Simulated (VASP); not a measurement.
# SrTl (Pm-3m) in VASP: relaxation of the atoms with r2SCAN

Aim: the relaxation of the atoms of SrTl with r2SCAN.

Program: VASP 6.6.1. These are calculated values, not measurements. Logs are shortened: lines on timing, memory, paths and dates and some standing lists are left out, and cuts for length are marked.

## Step 1: The cell of the first run

The structure is cubic, space group Pm-3m (No. 221). The conventional cell has a = 4.039 Å, b = 4.039 Å, c = 4.039 Å, α = 90.00°, β = 90.00°, γ = 90.00°. Within 4.6 Å of Sr (site symmetry m-3m) lie 8 Tl at 3.50 Å and 6 Sr at 4.04 Å. Tl (site symmetry m-3m) has 8 Sr at 3.50 Å and 6 Tl at 4.04 Å within 4.6 Å.

## Step 2: Relaxation of the atoms, r2SCAN

POSCAR

```
SrTl
1.0
    4.0386409400      0.0000000000      0.0000000000
    0.0000000000      4.0386409400      0.0000000000
    0.0000000000      0.0000000000      4.0386409400
Sr Tl
1 1
Direct
    0.0000000000      0.0000000000      0.0000000000
    0.5000000000      0.5000000000      0.5000000000
```

INCAR.step1

```
SYSTEM = SrTl
PREC     = Accurate       ! precision mode
ENCUT    = 520            ! plane-wave cutoff, eV
ISMEAR   = -1             ! smearing method
SIGMA    = 0.1            ! smearing width, eV
LREAL    = .FALSE.        ! projectors in reciprocal space
LASPH    = .TRUE.         ! aspherical terms in the spheres
NELM     = 80             ! most SCF steps
GGA      = PE             ! functional
ALGO     = Normal         ! electronic algorithm
EDIFF    = 1E-4           ! SCF threshold, eV
LWAVE    = .TRUE.         ! write WAVECAR
LCHARG   = .FALSE.        ! write CHGCAR
```

INCAR.step2

```
SYSTEM = SrTl
PREC     = Accurate       ! precision mode
ENCUT    = 520            ! plane-wave cutoff, eV
EDIFF    = 1E-7           ! SCF threshold, eV
ISMEAR   = -1             ! smearing method
SIGMA    = 0.1            ! smearing width, eV
LREAL    = .FALSE.        ! projectors in reciprocal space
LASPH    = .TRUE.         ! aspherical terms in the spheres
NELM     = 80             ! most SCF steps
ALGO     = Normal         ! electronic algorithm
ISIF     = 2              ! what is computed and relaxed
LWAVE    = .FALSE.        ! write WAVECAR
LCHARG   = .FALSE.        ! write CHGCAR
METAGGA  = R2SCAN         ! meta-GGA
LMIXTAU  = .TRUE.       
IBRION   = 2              ! ionic algorithm
NSW      = 50             ! ionic steps
EDIFFG   = -0.01          ! ionic threshold
ISTART   = 1
```

KPOINTS

```
regular mesh
0
G
  8 8 8
  0 0 0
```

Potentials or basis: VASP PAW PBE potentials, release 64 (Sr_sv, Tl_d).

On the command line:

```bash
cat potpaw_PBE.64/Sr_sv/POTCAR potpaw_PBE.64/Tl_d/POTCAR > POTCAR
cp INCAR.step1 INCAR
mpirun -np 1 vasp_std > vasp.out
cp INCAR.step2 INCAR
mpirun -np 1 vasp_std > vasp.out
```

OUTCAR:

```text
SYSTEM = SrTl
   PREC = Accurate
   ENCUT = 520
   EDIFF = 1E-7
   ISMEAR = -1
   LREAL = .FALSE.
   LASPH = .TRUE.
   NELM = 80
   ISIF = 2
   METAGGA = R2SCAN
   IBRION = 2
   NSW = 50
   EDIFFG = -0.01
   ISTART = 1

 ion  position               nearest neighbor table
   1  0.000  0.000  0.000-   2 3.50   2 3.50   2 3.50   2 3.50   2 3.50   2 3.50   2 3.50   2 3.50

   2  0.500  0.500  0.500-   1 3.50   1 3.50   1 3.50   1 3.50   1 3.50   1 3.50   1 3.50   1 3.50

  LATTYP: Found a simple cubic cell.
 ALAT       =     4.0386409400

  Lattice vectors:

 A1 = (   4.0386409400,   0.0000000000,   0.0000000000)
 A2 = (   0.0000000000,   4.0386409400,   0.0000000000)
 A3 = (   0.0000000000,   0.0000000000,   4.0386409400)

Analysis of symmetry for initial positions (statically):
=====================================================================
 Subroutine PRICEL returns:
 Original cell was already a primitive cell.

 Routine SETGRP: Setting up the symmetry group for a
 simple cubic supercell.

 Subroutine GETGRP returns: Found 48 space group operations
 (whereof 48 operations were pure point group operations)
 out of a pool of 48 trial point group operations.

The static configuration has the point symmetry O_h .

Analysis of symmetry for dynamics (positions and initial velocities):
=====================================================================
 Subroutine PRICEL returns:
 Original cell was already a primitive cell.

 Routine SETGRP: Setting up the symmetry group for a
 simple cubic supercell.

 Subroutine GETGRP returns: Found 48 space group operations
 (whereof 48 operations were pure point group operations)
 out of a pool of 48 trial point group operations.

The dynamic configuration has the point symmetry O_h .

 Subroutine INISYM returns: Found 48 space group operations
 (whereof 48 operations are pure point group operations),
 and found     1 'primitive' translations

----------------------------------------------------------------------------------------

                                     Primitive cell

  volume of cell :      65.8727

  direct lattice vectors                    reciprocal lattice vectors
     4.038640940  0.000000000  0.000000000     0.247608048  0.000000000  0.000000000
     0.000000000  4.038640940  0.000000000     0.000000000  0.247608048  0.000000000
     0.000000000  0.000000000  4.038640940     0.000000000  0.000000000  0.247608048

  length of vectors
     4.038640940  4.038640940  4.038640940     0.247608048  0.247608048  0.247608048
[... 93 lines left out ...]
   NUPDOWN=      -1.0000    fix difference up-down
   EMIN   =  10.00;   EMAX   =-10.00  energy-range for DOS
   EFERMI =   0.00;   METHOD = LEGACY
   ISMEAR =    -1;   SIGMA  =   0.10  broadening in eV -4-tet -1-fermi 0-gaus
   EFERMI_NEDOS =   21; number of points for ismear=-14 and -15
   IALGO  =     38    algorithm
   IMIX   =      4    mixing-type and parameters
     AMIX     =   0.40;   BMIX     =  1.00
     AMIX_MAG =   1.60;   BMIX_MAG =  1.00
  volume/ion in A,a.u.               =      32.94       222.27
  Fermi-wavevector in a.u.,A,eV,Ry     =   1.152786  2.178451 18.081008  1.328917
  Thomas-Fermi vector in A             =   2.289435
   LORBIT       =      0    0 simple, 1 ext, 2 COOP (PROOUT), +10 PAW based schemes
   METAGGA = R2SCAN    functional components
   LHFCALC =     F    Hartree Fock is set to
   AEXX    =    0.0000 exact exchange contribution
   IVDW    =     0    specifies the selected vdW correction
   LEPSILON=     F    determine dielectric tensor
   LRPA    =     F    only Hartree local field effects (RPA)
 conjugate gradient relaxation of ions
 non-spin polarized calculation
  energy-cutoff  :      520.00
  volume of cell :       65.87
 maximum number of plane-waves:      1800
   NGX = 15   NGY = 15   NGZ = 15

 number of electron      23.0000006 magnetization

 Free energy of the ion-electron system (eV)
  ---------------------------------------------------
  ext. energy  EPLUGINS =         0.00000000
  ---------------------------------------------------
  free energy    TOTEN  =       -69.33407726 eV

  energy without entropy =      -69.29180009  energy(sigma->0) =      -69.31293867

 E-fermi :   4.4036     XC(G=0):  -9.8883

 val. band max:        4.3095074463   @ k =   0.2500   0.2500   0.0000
 cond. band min:       4.4559261801   @ k =   0.3750   0.2500   0.1250
 fundamental gap:      0.1464187339
 Fermi energy:         4.4036276479

 k-point     1 :       0.0000    0.0000    0.0000
  band No.  band energies     occupation
      1     -32.8791      2.00000
      2     -14.2128      2.00000
      3     -14.2128      2.00000
      4     -14.2128      2.00000
      5      -7.5257      2.00000
      6      -7.5257      2.00000
      7      -7.3940      2.00000
      8      -7.3940      2.00000
      9      -7.3940      2.00000
     10      -3.8884      2.00000
     11       5.9338      0.00000
     12       5.9338      0.00000
     13       7.4067      0.00000
     14       7.4067      0.00000
[... 401 lines left out ...]
      2     -14.3874      2.00000
      3     -14.3544      2.00000
      4     -14.2067      2.00000
      5      -7.5037      2.00000
      6      -7.4482      2.00000
      7      -7.4444      2.00000
      8      -7.4183      2.00000
      9      -7.2719      2.00000
     10      -1.8299      2.00000
     11       2.9832      2.00000
     12       3.7122      1.99802
     13       6.4285      0.00000
     14       6.9503      0.00000
     15       8.4745      0.00000

 [... further k-points ...]

------------------------ aborting loop because EDIFF is reached ----------------------------------------

  FORCE on cell =-STRESS in cart. coord.  units (eV):
  Direction    XX          YY          ZZ          XY          YZ          ZX
  --------------------------------------------------------------------------------------
  -------------------------------------------------------------------------------------
  Total        0.2661516      0.2661516      0.2661516      0.0000000      0.0000000     -0.0000000
  in kB        6.4734223      6.4734223      6.4734223      0.0000000      0.0000000     -0.0000000
  external PRESSURE =       6.4734223 kB  Pullay stress =       0.0000000 kB

 VOLUME and BASIS-vectors are now :
 -----------------------------------------------------------------------------
  energy-cutoff  :      520.00
  volume of cell :       65.87
      direct lattice vectors                 reciprocal lattice vectors
     4.038640940  0.000000000  0.000000000     0.247608048  0.000000000  0.000000000
     0.000000000  4.038640940  0.000000000     0.000000000  0.247608048  0.000000000
     0.000000000  0.000000000  4.038640940     0.000000000  0.000000000  0.247608048

 POSITION                                       TOTAL-FORCE (eV/Angst)
 -----------------------------------------------------------------------------------
      0.00000      0.00000      0.00000         0.000000      0.000000      0.000000
      2.01932      2.01932      2.01932         0.000000      0.000000      0.000000
 -----------------------------------------------------------------------------------
    total drift:                                0.000000      0.000000      0.000000

  FREE ENERGIE OF THE ION-ELECTRON SYSTEM (eV)
  ---------------------------------------------------
  free  energy   TOTEN  =       -69.3340772563 eV

  energy  without entropy=      -69.2918000898  energy(sigma->0) =      -69.31293867

 reached required accuracy - stopping structural energy minimisation
```

Wall time 4.3 min (1 thread of Intel Xeon 8259CL, shared host); peak memory 0.2 GiB.

Results:

```yaml
Free_energy: -69.3341 eV
Pressure_after_relaxing: 0.6 GPa
Band_gap_on_the_k_mesh: zero (an odd number of electrons rules out a gap without spin polarisation)
```

Final structure:
```
CELL_PARAMETERS angstrom
4.03864 0.00000 0.00000
0.00000 4.03864 0.00000
0.00000 0.00000 4.03864
ATOMIC_POSITIONS crystal
Sr 0.00000 0.00000 0.00000
Tl 0.50000 0.50000 0.50000
```

Levels at points of the mesh, in eV from the Fermi level:
```
           k point  band 10  band 11  band 12  band 13  band 14  band 15
(0.00, 0.00, 0.00)    -8.29     1.53     1.53     3.00     3.00     3.00
(0.50, 0.00, 0.00)    -6.74    -3.02     1.79     1.79     1.98     5.47
(0.50, 0.50, 0.00)    -6.25    -0.95    -0.95     1.37     4.07     4.07
(0.50, 0.50, 0.50)    -4.88    -1.55    -1.55    -1.55     4.82     4.82
```

Caveat: the relaxation stopped at its first step, so nothing moved; the PAW data sets were made with another functional, which shifts forces and pressure a little; spin-orbit coupling is left out, which moves the levels of the heavy elements.

The gap in the log of VASP goes by the Fermi energy; the results here count the filled bands.